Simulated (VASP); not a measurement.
# CdPbS2 (P4/mmm) in VASP: further runs

The runs below take CdPbS2 through single point, with PBEsol, r2SCAN.

Everything below comes from runs of VASP 6.6.1. Logs are shortened: lines on timing, memory, paths and dates and some standing lists are left out, and cuts for length are marked.

**1. The cell of the first run**

Symmetry: P4/mmm, No. 123, tetragonal system. Conventional cell: a = 4.092 Å, b = 4.092 Å, c = 5.794 Å, α = 90.00°, β = 90.00°, γ = 90.00°. Cd (site symmetry 4/mmm) has 6 S at 2.89 to 2.90 Å within 3.8 Å. Within 3.8 Å of Pb (site symmetry 4/mmm) lie 6 S at 2.89 to 2.90 Å. S (site symmetry 4/mmm) has 4 Pb at 2.89 Å and 2 Cd at 2.90 Å within 3.8 Å. Within 3.8 Å of S (site symmetry 4/mmm) lie 4 Cd at 2.89 Å and 2 Pb at 2.90 Å.

**2. Single point, PBEsol**

Contents of INCAR:

```
PREC     = Accurate       # precision mode
ENCUT    = 500            # plane-wave cutoff, eV
EDIFF    = 1E-6           # SCF threshold, eV
ISMEAR   = -1             # smearing method
SIGMA    = 0.05           # smearing width, eV
LREAL    = False          # projectors in reciprocal space
LASPH    = True           # aspherical terms in the spheres
NELM     = 120            # most SCF steps
ALGO     = Normal         # electronic algorithm
ISIF     = 2              # what is computed and relaxed
LWAVE    = False          # write WAVECAR
LCHARG   = False          # write CHGCAR
GGA      = PS             # functional
NBANDS   = 27             # bands
GGA_COMPAT= False
```

Contents of KPOINTS:

```
regular mesh
0
Gamma
  2 2 2
```

Contents of POSCAR:

```
CdPbS2
1.0
    4.0915810000      0.0000000000      0.0000000000
    0.0000000000      4.0915810000      0.0000000000
    0.0000000000      0.0000000000      5.7944270000
Cd Pb S
1 1 2
Direct
    0.0000000000      0.0000000000      0.0000000000
    0.5000000000      0.5000000000      0.5000000000
    0.0000000000      0.0000000000      0.5000000000
    0.5000000000      0.5000000000      0.0000000000
```

Potentials or basis: VASP PAW PBE potentials, release 64 (Cd, Pb_d, S).

The run is started by

```bash
> cat potpaw_PBE.64/Cd/POTCAR potpaw_PBE.64/Pb_d/POTCAR potpaw_PBE.64/S/POTCAR > POTCAR
> mpirun -np 1 vasp_std > vasp.out
```

OUTCAR:

```text
PREC = Accurate
   ENCUT = 500
   EDIFF = 1E-6
   ISMEAR = -1
   LREAL = False
   LASPH = True
   NELM = 120
   ISIF = 2
   GGA = PS

 ion  position               nearest neighbor table
   1  0.000  0.000  0.000-   4 2.89   4 2.89   4 2.89   4 2.89   3 2.90   3 2.90
   2  0.500  0.500  0.500-   3 2.89   3 2.89   3 2.89   3 2.89   4 2.90   4 2.90
   3  0.000  0.000  0.500-   2 2.89   2 2.89   2 2.89   2 2.89   1 2.90   1 2.90
   4  0.500  0.500  0.000-   1 2.89   1 2.89   1 2.89   1 2.89   2 2.90   2 2.90

  LATTYP: Found a simple tetragonal cell.
 ALAT       =     4.0915810000
 C/A-ratio  =     1.4161828887

  Lattice vectors:

 A1 = (   4.0915810000,   0.0000000000,   0.0000000000)
 A2 = (   0.0000000000,   4.0915810000,   0.0000000000)
 A3 = (   0.0000000000,   0.0000000000,   5.7944270000)

Analysis of symmetry for initial positions (statically):
=====================================================================
 Subroutine PRICEL returns:
 Original cell was already a primitive cell.

 Routine SETGRP: Setting up the symmetry group for a
 simple tetragonal supercell.

 Subroutine GETGRP returns: Found 16 space group operations
 (whereof 16 operations were pure point group operations)
 out of a pool of 16 trial point group operations.

The static configuration has the point symmetry D_4h.

Analysis of symmetry for dynamics (positions and initial velocities):
=====================================================================
 Subroutine PRICEL returns:
 Original cell was already a primitive cell.

 Routine SETGRP: Setting up the symmetry group for a
 simple tetragonal supercell.

 Subroutine GETGRP returns: Found 16 space group operations
 (whereof 16 operations were pure point group operations)
 out of a pool of 16 trial point group operations.

The dynamic configuration has the point symmetry D_4h.

 Subroutine INISYM returns: Found 16 space group operations
 (whereof 16 operations are pure point group operations),
 and found     1 'primitive' translations

----------------------------------------------------------------------------------------

                                     Primitive cell

  volume of cell :      97.0047

  direct lattice vectors                    reciprocal lattice vectors
     4.091581000  0.000000000  0.000000000     0.244404302  0.000000000  0.000000000
     0.000000000  4.091581000  0.000000000     0.000000000  0.244404302  0.000000000
     0.000000000  0.000000000  5.794427000     0.000000000  0.000000000  0.172579618

  length of vectors
     4.091581000  4.091581000  5.794427000     0.244404302  0.244404302  0.172579618

  position of ions in fractional coordinates (direct lattice)
     0.000000000  0.000000000  0.000000000
     0.500000000  0.500000000  0.500000000
     0.000000000  0.000000000  0.500000000
     0.500000000  0.500000000  0.000000000

  ion indices of the primitive-cell ions
   primitive index   ion index
                 1           1
                 2           2
                 3           3
                 4           4

----------------------------------------------------------------------------------------

 KPOINTS: regular mesh

Automatic generation of k-mesh.
 Grid dimensions read from file:
 generate k-points for:    2    2    2

 Generating k-lattice:

  Cartesian coordinates                     Fractional coordinates (reciprocal lattice)
     0.122202151  0.000000000  0.000000000     0.500000000  0.000000000  0.000000000
     0.000000000  0.122202151  0.000000000     0.000000000  0.500000000  0.000000000
     0.000000000  0.000000000  0.086289809     0.000000000  0.000000000  0.500000000

  Length of vectors
     0.122202151  0.122202151  0.086289809

  Shift w.r.t. Gamma in fractional coordinates (k-lattice)
     0.000000000  0.000000000  0.000000000

 Subroutine IBZKPT returns following result:
 ===========================================

 Found      6 irreducible k-points:

 Following reciprocal coordinates:
            Coordinates               Weight
  0.000000  0.000000  0.000000      1.000000
  0.500000  0.000000  0.000000      2.000000
  0.500000  0.500000  0.000000      1.000000
  0.000000  0.000000  0.500000      1.000000
  0.500000  0.000000  0.500000      2.000000
  0.500000  0.500000  0.500000      1.000000
   k-points           NKPTS =      6   k-points in BZ     NKDIM =      6   number of bands    NBANDS=     27
   number of dos      NEDOS =    301   number of ions     NIONS =      4
   total plane-waves  NPLWV =  37800
   dimension x,y,z NGX =    30 NGY =   30 NGZ =   42
   dimension x,y,z NGXF=    60 NGYF=   60 NGZF=   84
   ions per type =               1   1   2
   NGX,Y,Z   is equivalent  to a cutoff of  12.19, 12.19, 12.05 a.u.
   NGXF,Y,Z  is equivalent  to a cutoff of  24.38, 24.38, 24.10 a.u.
 SYSTEM =  unknown system
   PREC   = accura    normal or accurate (medium, high low for compatibility)
   ISTART =      0    job   : 0-new  1-cont  2-samecut
   ICHARG =      2    charge: 1-file 2-atom 10-const
   ISPIN  =      1    spin polarized calculation?
   LNONCOLLINEAR =      F non collinear calculations
   LSORBIT =      F    spin-orbit coupling
   LASPH  =      T    aspherical Exc in radial PAW
   ENCUT  =  500.0 eV  36.75 Ry    6.06 a.u.   7.46  7.46 10.56*2*pi/ulx,y,z
   NELM   =    120;   NELMIN=  2; NELMDL= -5     # of ELM steps
   EDIFF  = 0.1E-05   stopping-criterion for ELM
   LREAL  =      F    real-space projection
   EDIFFG = 0.1E-04   stopping-criterion for IOM
   NSW    =      0    number of steps for IOM
   IBRION =     -1    ionic relax: 0-MD 1-quasi-New 2-CG
   NFREE  =      0    steps in history (QN), initial steepest desc. (CG)
   ISIF   =      2    stress and relaxation
   ISYM   =      2    0-nonsym 1-usesym 2-fastsym
   POTIM  = 0.5000    time-step for ionic-motion
   TEBEG  =    0.0;   TEEND  =   0.0 temperature during run
   PSTRESS=    0.0 pullay stress
   NELECT =      38.0000    total number of electrons
   NUPDOWN=      -1.0000    fix difference up-down
   EMIN   =  10.00;   EMAX   =-10.00  energy-range for DOS
   EFERMI =   0.00;   METHOD = LEGACY
   ISMEAR =    -1;   SIGMA  =   0.05  broadening in eV -4-tet -1-fermi 0-gaus
   EFERMI_NEDOS =   21; number of points for ismear=-14 and -15
   IALGO  =     38    algorithm
   IMIX   =      4    mixing-type and parameters
     AMIX     =   0.40;   BMIX     =  1.00
     AMIX_MAG =   1.60;   BMIX_MAG =  1.00
  volume/ion in A,a.u.               =      24.25       163.66
  Fermi-wavevector in a.u.,A,eV,Ry     =   1.197857  2.263622 19.522485  1.434862
  Thomas-Fermi vector in A             =   2.333761
   LORBIT       =      0    0 simple, 1 ext, 2 COOP (PROOUT), +10 PAW based schemes
   GGA     = PS    functional components
   LHFCALC =     F    Hartree Fock is set to
   AEXX    =    0.0000 exact exchange contribution
   IVDW    =     0    specifies the selected vdW correction
   LEPSILON=     F    determine dielectric tensor
   LRPA    =     F    only Hartree local field effects (RPA)
 non-spin polarized calculation
  energy-cutoff  :      500.00
  volume of cell :       97.00
 maximum number of plane-waves:      2486
 NGX is ok and might be reduce to    30
   NGX = 15   NGY = 15   NGZ = 21

 number of electron      37.9999981 magnetization

 Free energy of the ion-electron system (eV)
  ---------------------------------------------------
  ext. energy  EPLUGINS =         0.00000000
  ---------------------------------------------------
  free energy    TOTEN  =       -14.68103105 eV

  energy without entropy =      -14.68095262  energy(sigma->0) =      -14.68099183

 E-fermi :   4.2808     XC(G=0):  -9.9921

 val. band max:        3.8267464472   @ k =   0.5000   0.5000   0.0000
 cond. band min:       4.7368576006   @ k =   0.5000   0.0000   0.5000
 fundamental gap:      0.9101111534
 Fermi energy:         4.2808412778

 k-point     1 :       0.0000    0.0000    0.0000
  band No.  band energies     occupation
      1     -13.1462      2.00000
      2     -13.1428      2.00000
      3     -13.0862      2.00000
      4     -13.0363      2.00000
      5     -13.0363      2.00000
      6      -9.2336      2.00000
[... 19 lines left out ...]
     26      11.7349      0.00000
     27      12.0515      0.00000

 k-point     2 :       0.5000    0.0000    0.0000
  band No.  band energies     occupation
      1     -13.1264      2.00000
      2     -13.1241      2.00000
      3     -13.0646      2.00000
      4     -13.0565      2.00000
      5     -13.0341      2.00000
      6      -8.2601      2.00000
[... 19 lines left out ...]
     26      10.1746      0.00000
     27      13.3091      0.00000

 k-point     3 :       0.5000    0.5000    0.0000
  band No.  band energies     occupation
      1     -13.2377      2.00000
      2     -13.0695      2.00000
      3     -13.0528      2.00000
      4     -13.0528      2.00000
      5     -13.0475      2.00000
      6      -7.6530      2.00000
[... 19 lines left out ...]
     26      12.8584      0.00000
     27      12.8585      0.00000

 k-point     4 :       0.0000    0.0000    0.5000
  band No.  band energies     occupation
      1     -13.1428      2.00000
      2     -13.1273      2.00000
      3     -13.0862      2.00000
      4     -13.0369      2.00000
      5     -13.0369      2.00000
      6      -8.9263      2.00000
[... 19 lines left out ...]
     26      10.4196      0.00000
     27      11.9228      0.00000

 k-point     5 :       0.5000    0.0000    0.5000
  band No.  band energies     occupation
      1     -13.1242      2.00000
      2     -13.1194      2.00000
      3     -13.0578      2.00000
      4     -13.0506      2.00000
      5     -13.0348      2.00000
      6      -8.1778      2.00000
[... 19 lines left out ...]
     26       9.3602      0.00000
     27      13.7958      0.00000

 k-point     6 :       0.5000    0.5000    0.5000
  band No.  band energies     occupation
      1     -13.2368      2.00000
      2     -13.0536      2.00000
      3     -13.0536      2.00000
      4     -13.0478      2.00000
      5     -13.0475      2.00000
      6      -7.5626      2.00000
[... 19 lines left out ...]
     26      10.1984      0.00000
     27      13.3477      0.00000

------------------------ aborting loop because EDIFF is reached ----------------------------------------

  FORCE on cell =-STRESS in cart. coord.  units (eV):
  Direction    XX          YY          ZZ          XY          YZ          ZX
  --------------------------------------------------------------------------------------
  -------------------------------------------------------------------------------------
  Total        0.5564261      0.5564261     -4.1244967      0.0000000      0.0000000      0.0000000
  in kB        9.1902067      9.1902067    -68.1222125      0.0000000      0.0000000      0.0000000
  external PRESSURE =     -16.5805997 kB  Pullay stress =       0.0000000 kB

 VOLUME and BASIS-vectors are now :
 -----------------------------------------------------------------------------
  energy-cutoff  :      500.00
  volume of cell :       97.00
      direct lattice vectors                 reciprocal lattice vectors
     4.091581000  0.000000000  0.000000000     0.244404302  0.000000000  0.000000000
     0.000000000  4.091581000  0.000000000     0.000000000  0.244404302  0.000000000
     0.000000000  0.000000000  5.794427000     0.000000000  0.000000000  0.172579618

 POSITION                                       TOTAL-FORCE (eV/Angst)
 -----------------------------------------------------------------------------------
      0.00000      0.00000      0.00000         0.000000      0.000000      0.000000
      2.04579      2.04579      2.89721         0.000000      0.000000      0.000000
      0.00000      0.00000      2.89721         0.000000      0.000000      0.000000
      2.04579      2.04579      0.00000         0.000000      0.000000      0.000000
 -----------------------------------------------------------------------------------
    total drift:                                0.000000      0.000000      0.000000

  FREE ENERGIE OF THE ION-ELECTRON SYSTEM (eV)
  ---------------------------------------------------
  free  energy   TOTEN  =       -14.6810310459 eV

  energy  without entropy=      -14.6809526220  energy(sigma->0) =      -14.68099183
```

Run time: 25 s. Hardware: 1 thread of Intel Xeon 8259CL, shared host; peak memory 0.19 GiB.

Results:

* Free energy: -14.6810 eV
* Pressure: -1.7 GPa
* Band gap on the k mesh: zero (bands 19 and 20 overlap by 0.94 eV)

Caveat: the k points lie up to 0.77 Å⁻¹ apart, too coarse for converged energies and pressures of a metal; the PAW data sets were made with another functional, which shifts forces and pressure a little; spin-orbit coupling is left out, which moves the levels of the heavy elements.

[end of part 1 of 2]

The gap in the log of VASP goes by the Fermi energy; the results here count the filled bands.